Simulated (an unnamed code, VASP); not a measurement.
**Cross-check of SmS between VASP and the unnamed code**

One calculation is typed for both programs; each brings its own data sets and cutoff. How far apart do they land?

Main program and level: unnamed code; plane waves, with VASP 6.6.1 beside it; band structure at HSE06.

In doubt: where a d or f shell is part filled, a hybrid can land on a higher state, so the values of those runs are not to be relied on; a part-filled 4f shell, where there is one, can sit in one of many states, so energies may not be the lowest and differences between runs may mislead; derivatives with an open 4f shell can jump between states, which bears on forces and vibrations.

### 1. The structure

Symmetry: Fm-3m, No. 225, cubic system. The conventional cell has a = 5.662 Å, b = 5.662 Å, c = 5.662 Å, α = 90.00°, β = 90.00°, γ = 90.00°. Nearest to Sm lie 6 S at 2.83 Å. S has 6 Sm at 2.83 Å nearest. Farther neighbours and most contacts between anions are not listed.

### 2. The unnamed code: band structure, HSE06

The unnamed code runs on its default PAW (the set named soft_2) files.

With cell and atoms fixed, the geometry can't cause a difference; cores, projectors, grids and the points listed under the comparison can.

The input, input.yaml:

```yaml
crystal:
  lattice:
    - [0.0, 2.8310008525, 2.8310008525]
    - [2.8310008525, 0.0, 2.8310008525]
    - [2.8310008525, 2.8310008525, 0.0]
  atoms:
    - { symbol: Sm, position: [0.5, 0.5, 0.5], spin: 5.0 }
    - { symbol: S, position: [0.0, 0.0, 0.0] }
hamiltonian:
  xc: { exchange: pbe, correlation: pbe, exx: { coeff: 0.25, omega: 0.2 } }
  pseudopotentials: { kind: paw }
magnetization:
  spin_polarized: true
kpoints:
  mp_grid: { grid: [4, 4, 4] }
  band_path:
    path:
      - [0.0, 0.0, 0.0]
      - [0.5, 0.0, 0.5]
      - [0.5, 0.2, 0.7]
      - [0.4, 0.35, 0.75]
      - [0.15, 0.15, 0.3]
      - [0.2, 0.2, 0.2]
      - [0.55, 0.4, 0.55]
      - [0.6, 0.25, 0.65]
      - [0.5, 0.25, 0.75]
      - [0.5, 0.5, 0.5]
      - [0.375, 0.375, 0.75]
      - [0.5, 0.0, 0.5]
    npoints: 1
scf:
  occupations: { method: gaussian, width: 0.02 }
  n_extra_bands: 11
output:
  forces: true
  stress: true
  eigenvalues: true
```

Run with:

```console
$ dft run input.yaml --threads 4 --pin off --max-ram 9216MiB --backend cpu --events-out ev --progress --plain --runs-dir out
```

Numbers of over 12 decimals in the logs are rounded to 6 here.

Log:

```text
Warning: output.stress: scf.convergence.dr2_threshold = 1e-7 eV (the SCF's general default) is looser than the 2e-10 eV advised for a printed stress (1e-10 eV for each atom of the cell: 2). What an SCF threshold leaves in a stress goes as its square root, and in the free energy as the threshold itself, and one threshold admits the most on a small cell: [figures from the program's tests cut] Set scf.convergence.dr2_threshold to 2e-10 eV or tighter. The threshold is an SCF's pass mark: one that does not reach it within its budget of iterations ends unconverged, or closes short of it on a stop that the run arms, and scf.convergence.dr2_threshold's page says what that costs each kind of run
Warning: output.stress: scf.exx.energy_threshold = 1e-6 eV is looser than the 2e-8 eV advised for a stress under a hybrid functional (1e-8 eV for each atom of the cell: 2). Every SCF of the exchange loop can meet its threshold on dr2 while the loop round them stops early: no threshold on dr2 bounds what that leaves in the stress. Set scf.exx.energy_threshold to 2e-8 eV or tighter. The threshold is the loop's pass mark: a loop that does not reach it within its budget of cycles ends unconverged, and scf.exx.energy_threshold's page has the law
scf.n_extra_bands = 11 over 11 filled bands (N_el = 22.0): the run solves 22 bands
Engine: dft, aarch64-unknown-linux-gnu
Pseudopotentials: kind: paw
Pseudopotential: Sm, paw, valence charge 16, recommended cutoff 420 eV (normal), Sm.paw
Pseudopotential: S, paw, valence charge 6, recommended cutoff 420 eV (normal), S.paw
Functional definition: unnamed
  parameter a_1 = 0.25
  parameter omega_1 = 0.2/angstrom
  exchange = pbe_x + (-a_1)*pbe_x_sr(omega_1) + a_1*exact_x_sr(omega_1)
  correlation = pbe_c
Crystal: 2 atoms, lattice volume = 45.378 Å³
Basis set: ecut = 420 eV, 893 PW (Γ), exchange–correlation on 54×54×54 points (8 copies of the dense FFT grid, shifted against one another)
Bands: 22, of which v1, the nominal top of the filled ones, is band 11 counted from 1 (10 counted from 0)
Symmetry: 48 space group operations
Space group: Fm-3m (ITA 225), of the structure as read, at distance tolerance 3.6e-5 Å
Magnetic group: BNS 225.116 (UNI 1618), of the structure as read, at distance tolerance 3.6e-5 Å
k-points: 8 of 64
Non-local potential: Sm, projectors of the file, l = 0: 3, l = 1: 2, l = 2: 2, l = 3: 3
Non-local potential: S, projectors of the file, l = 0: 2, l = 1: 2, l = 2: 2
PAW form: soft (Blöchl's): semilocal exchange-correlation on the pseudo side does not see the compensation charge
PAW frozen core: Sm, regenerated for the run's functional, and the local potential with it (the file was generated under x = pbe(κ = 0.804, μ = 0.219515), c = pbe(β = 0.066725))
PAW frozen core: S, regenerated for the run's functional, and the local potential with it (the file was generated under x = pbe(κ = 0.804, μ = 0.219515), c = pbe(β = 0.066725))
PAW one-centre angular grid: Sm, 590 points (default); XC on 64 Gauss nodes
PAW one-centre angular grid: S, 110 points (default); XC on 64 Gauss nodes
Initial density: superposition of atomic densities (chi_scale 0.1, normalization cell, long waves kept (reshape's long-wave potential 0.00 eV rms))
Starting moments: Σ|m| = 5 μB on 1 of 2 sites
Initial wavefunctions: pseudopotential atomic-orbital guess
Functional: x = pbe(κ = 0.804, μ = 0.219515), c = pbe(β = 0.066725), warm-up for x = pbe(κ = 0.804, μ = 0.219515) + 0.25 (exact − pbe) at short range (hse, ω = 0.2 Å⁻¹), c = pbe(β = 0.066725)
iter 1 solved again at ethr=9.12e-2 eV; its pass at ethr=1.00e-1 eV (dr2=2.01e1 eV) is discarded
SCF iter   1: F=—  HF=-9150.815606 eV  |F-HF|=—  |Δ(HF+E_count)|=         —  Δρ=3.74e-1 (↑3.74e-1 ↓1.92e-1)  dr2=2.01e1  dr2_m=3.28e1  M=6.656 μB ∫|m|=6.787 μB  β_m=1.00  ethr=9.12e-2  ⟨swp⟩=2.0  Hψ=1609  notcnv=0
preconditioner: auto → none  [insulator: Δε(μ)=0.054 eV  Ē_g=12.018 eV  σ=0.020 eV  W_gap=0.75  n_scr=14 (ndim 8)  ℏωp=24.7 eV  f_vac=0.000  D(μ)=8.47/eV (n_scr^D=168)]
SCF iter   2: F=—  HF=-9151.898013 eV  |F-HF|=—  |Δ(HF+E_count)|=    1.08e0  Δρ=5.20e-1 (↑5.20e-1 ↓4.83e-2)  dr2=1.24e2  dr2_m=2.67e1  M=2.406 μB ∫|m|=2.429 μB  β_m=0.30  ethr=9.12e-2  ⟨swp⟩=4.1  Hψ=1020  notcnv=0
SCF iter   3: F=—  HF=-9147.367295 eV  |F-HF|=—  |Δ(HF+E_count)|=    4.53e0  Δρ=1.23e-1 (↑1.23e-1 ↓5.74e-2)  dr2=2.22e0  dr2_m=3.33e0  M=6.000 μB ∫|m|=6.156 μB  β_m=1.00  ethr=9.12e-2  ⟨swp⟩=3.6  Hψ=866  notcnv=0
SCF iter   4: F=—  HF=-9147.673746 eV  |F-HF|=—  |Δ(HF+E_count)|=   3.06e-1  Δρ=5.29e-2 (↑5.29e-2 ↓9.40e-3)  dr2=1.53e0  dr2_m=2.53e-1  M=6.000 μB ∫|m|=6.179 μB  β_m=1.00  ethr=1.01e-2  ⟨swp⟩=2.2  Hψ=709  notcnv=0
SCF iter   5: F=—  HF=-9149.270242 eV  |F-HF|=—  |Δ(HF+E_count)|=    1.60e0  Δρ=4.22e-2 (↑4.22e-2 ↓3.77e-3)  dr2=6.10e-1  dr2_m=2.04e-1  M=5.719 μB ∫|m|=5.819 μB  β_m=0.30  ethr=6.96e-3  ⟨swp⟩=3.5  Hψ=834  notcnv=0
Mixer restart at iter 5: flushing history
spin-set hold released at iteration 5 (site moments contracting): the magnetisation degrees of freedom join the quasi-Newton model from the next iteration; the mixer history was flushed
[...]
SCF iter  11: F=—  HF=-9153.638092 eV  |F-HF|=—  |Δ(HF+E_count)|=   1.14e-6  Δρ=3.46e-5 (↑3.46e-5 ↓7.88e-6)  dr2=1.78e-6  dr2_m=1.44e-7  M=5.999 μB ∫|m|=6.138 μB  β_m=0.54  ethr=3.23e-10  ⟨swp⟩=4.4  Hψ=1054  notcnv=0
SCF iter  12: F=—  HF=-9153.638091 eV  |F-HF|=—  |Δ(HF+E_count)|=   6.95e-8  Δρ=1.08e-6 (↑9.58e-7 ↓1.08e-6)  dr2=1.17e-6  dr2_m=3.33e-10  M=5.999 μB ∫|m|=6.138 μB  β_m=0.77  ethr=3.23e-10  ⟨swp⟩=3.5  Hψ=805  notcnv=0
Mixer restart at iter 12: flushing history
SCF iter  13: F=—  HF=-9153.638098 eV  |F-HF|=—  |Δ(HF+E_count)|=   6.88e-6  Δρ=3.38e-5 (↑3.38e-5 ↓1.25e-5)  dr2=5.37e-7  dr2_m=1.51e-7  M=5.999 μB ∫|m|=6.139 μB  β_m=0.77  ethr=1.56e-12  ⟨swp⟩=5.9  Hψ=1359  notcnv=0
SCF iter  14: F=—  HF=-9153.638099 eV  |F-HF|=—  |Δ(HF+E_count)|=   5.51e-7  Δρ=3.97e-5 (↑3.97e-5 ↓8.89e-6)  dr2=9.34e-7  dr2_m=1.29e-7  M=5.999 μB ∫|m|=6.139 μB  β_m=0.57  ethr=1.56e-12  ⟨swp⟩=5.5  Hψ=1353  notcnv=0
SCF iter  15: F=—  HF=-9153.638099 eV  |F-HF|=—  |Δ(HF+E_count)|=   2.32e-7  Δρ=1.19e-5 (↑1.19e-5 ↓5.33e-6)  dr2=4.99e-8  dr2_m=2.43e-8  M=5.999 μB ∫|m|=6.139 μB  β_m=0.63  ethr=1.56e-12  ⟨swp⟩=5.3  Hψ=1220  notcnv=0
SCF iter  16: F=-9153.638099 eV  HF=-9153.638099 eV  |F-HF|=1.92e-9  |Δ(HF+E_count)|=   1.88e-8  Δρ=2.24e-6 (↑2.24e-6 ↓2.18e-6)  dr2=7.39e-10  dr2_m=1.86e-9  M=5.999 μB ∫|m|=6.139 μB  ethr=1.56e-12  ⟨swp⟩=5.4  Hψ=1006  notcnv=0
SCF 10 converged in 16 iterations: F = -9153.638099 eV  dr2 = 7.39e-10
  Residual-converged pass: ⟨swp⟩=1.5  Hψ=372  notcnv=0  max |occ|·‖R‖ = 2.4e-6 eV (tolerance 2.4e-6 eV)  dr2=7.39e-10  dr2_m=1.86e-9  dr2_onsite=1.05e-9  max |Δocc| = 1.0e-14
hybrid outer 9: dexx = +3.455e-4 eV, tail = 3.26e-2 eV, Δε = 5.69e-2 eV (about 1.13e1 eV left of the loop's levels)
Exchange kernel: α = 0.2500, screened, ω = 0.2000 Å⁻¹, Wigner–Seitz truncation, v(0) = 1102.9529 eV·Å³, q-mesh 4×4×4, nearest image of the exchange supercell L = 16.01 Å, pair-density grid 15×15×15, without the augmentation charges, whose exchange is taken in its separable form by FFT convolution over the k-point mesh (sized by the pseudopotential files, 24×24×24 at the most), smooth part of the exact exchange by density-matrix convolution
Frozen-core exchange: fock
SCF iter   1: F=—  HF=-9153.638099 eV  |F-HF|=—  |Δ(HF+E_count)|=         —  Δρ=7.95e-6 (↑7.95e-6 ↓2.64e-6)  dr2=3.00e-8  dr2_m=8.74e-9  M=5.999 μB ∫|m|=6.139 μB  β_m=0.30  ethr=1.99e-8  ⟨swp⟩=2.7  Hψ=722  notcnv=0
preconditioner: auto → none  [insulator: Δε(μ)=0.078 eV  Ē_g=15.725 eV  σ=0.020 eV  W_gap=0.99  n_scr=14 (ndim 8)  ℏωp=24.7 eV  f_vac=0.000  D(μ)=0.11/eV (n_scr^D=0)]
SCF iter   2: F=—  HF=-9153.638099 eV  |F-HF|=—  |Δ(HF+E_count)|=   1.62e-8  Δρ=3.81e-6 (↑3.81e-6 ↓2.29e-6)  dr2=5.04e-9  dr2_m=2.69e-9  M=5.999 μB ∫|m|=6.139 μB  β_m=0.39  ethr=1.28e-10  ⟨swp⟩=4.0  Hψ=731  notcnv=0
SCF iter   3: F=-9153.638099 eV  HF=-9153.638099 eV  |F-HF|=2.59e-9  |Δ(HF+E_count)|=   3.09e-9  Δρ=2.40e-6 (↑2.40e-6 ↓1.21e-6)  dr2=2.58e-9  dr2_m=4.91e-10  M=5.999 μB ∫|m|=6.139 μB  ethr=2.24e-11  ⟨swp⟩=3.8  Hψ=763  notcnv=0
SCF 11 converged in 3 iterations: F = -9153.638099 eV  dr2 = 2.58e-9
  Residual-converged pass: ⟨swp⟩=2.4  Hψ=531  notcnv=0  max |occ|·‖R‖ = 2.4e-6 eV (tolerance 2.4e-6 eV)  dr2=2.59e-9  dr2_m=4.89e-10  dr2_onsite=1.90e-9  max |Δocc| = 2.4e-13
hybrid outer 10: dexx = +7.311e-9 eV, tail = 1.09e-8 eV, Δε = 7.88e-4 eV (about 2.91e-4 eV left of the loop's levels), ΔF = 6.31e-30 eV/Å (tail 3.43e-30)
at 5 of the mixer's solves, all of them in the SCFs whose states led to this one, it left a direction of its history that read negative out of its fit and stepped the other way along it
NSCF: frozen V_eff on 12 k-points
this state was not tested for a lower state beside it, because the functional holds exact exchange (a hybrid, or Hartree-Fock), whose exchange loop this test does not read (fock_operator); the stability check (scf.self_checks: high) cannot read this state: a pseudopotential is PAW: the check reads norm-conserving sets alone
hybrid SCF converged: 10 outer / 102 inner (+20 warm-up), last move |dexx| = 7.31e-9 eV, tail = 1.09e-8 eV
Magnetization: 5.9995 μB (13.9997 up, 8.0003 down)
Absolute magnetization: 6.1388 μB (∫|ρ↑−ρ↓|, with the PAW one-centre terms)
Spin contamination: 0.0136 ħ² per cell (⟨S²⟩ above its minimum at these occupations)
Per-site moments (μB) at R_I (Å): [(5.767690, 1.167788), (-0.061982, 1.167788)]
Free energy (F): -9153.638099 eV
Frozen-core exchange: fock
Harris-Foulkes:  -9153.638099 eV  (|F-HF|=2.59e-9)
Internal energy: -9153.638075 eV  (E = F + TS)
E sigma→0 (E₀):  -9153.638087 eV
Entropy (-TS):   -0.000023 eV (-0.012 meV/atom)
Fermi energy:    11.909926 eV
--- Per-component energies (eV) ---
  E_band       = 6.733638
  E_kinetic    = 442.895076
  E_local      = -1588.632158  (includes V_loc(G=0)·N_el)
  E_nonlocal   = 440.800108
  E_hartree    = 629.426988
  E_xc         = -220.007045
  E_vxc        = -224.713960  (∫ρ·V_xc dr)
  E_exx        = -57.831367  (= α·E_x^exact, valence–valence)
  E_paw        = -6831.892458  (= ΣΔE_a)
  E_vpaw       = -206.808636  (= ΣTr[D̂ρ^β])
  E_aug_tail   = 0.000002  (compensation charges beyond the density's cutoff)
  E_ewald      = -1968.453375
  E_core_change = 0.056153  (= ΣΔE_core)
  E_smearing   = -0.000023  (= −TS)
  E_closure    = -0.000000  (closes the sum)
  Σ components = -9153.638099   (vs F -9153.638099, Δ=0.00e0)
--- Forces (eV/Å), atoms counted from 1 ---
  atom   1  Sm     0.00000000    -0.00000000    -0.00000000
  atom   2  S      0.00000000    -0.00000000    -0.00000000
  max |Σ_I F_I| component: 2.03e-29 eV/Å
--- Stress (GPa, compression-positive) ---
       11.094810       0.000000      -0.000000
       -0.000000      11.094810       0.000000
        0.000000      -0.000000      11.094810
  P = ⅓ Tr σ = 11.0948 GPa (110.948 kbar)
--- Band table (eV; the first three rows and the last of 16) ---
  k-point 0 ↑: bands = [... 7 lower, 8.6676, 10.8520, 10.8520, 10.8520, 12.3007, 12.3007, 12.3007, 13.6747, ... 7 higher]
  k-point 1 ↑: bands = [... 7 lower, 7.8969, 10.7290, 10.7290, 10.8536, 11.5374, 11.6580, 11.6580, 14.2350, ... 7 higher]
  k-point 2 ↑: bands = [... 7 lower, 7.2710, 10.6486, 10.6486, 10.8550, 11.3237, 11.4591, 11.4591, 15.8181, ... 7 higher]
  k-point 7 ↓: bands = [... 7 lower, 8.1147, 15.0646, 15.0646, 18.0465, 18.7210, 19.8940, 19.9313, 20.2653, ... 7 higher]
```

It took 49 s on 4 threads of Arm Neoverse V2, shared host; peak memory 0.69 GiB.

Reading the cycles: dr2 is the Hartree energy of the density residual (eV), the measure of convergence; HF is the Harris–Foulkes estimate of the energy, which meets the free energy F at convergence.

[end of part 1 of 2]

[Lines on the potential files, build, host, timing and source positions are cut from VASP's logs without a mark.]

[Logs are printed without paths, hosts, clocks, repeated set-up lines and the standing remarks that a program may print on its own settings, such as how far it seeks lower states.]

[Hosts, paths, dates, database ids (printed as entryN), source tags and the programs' standing remarks are cut or masked in the printed files.]
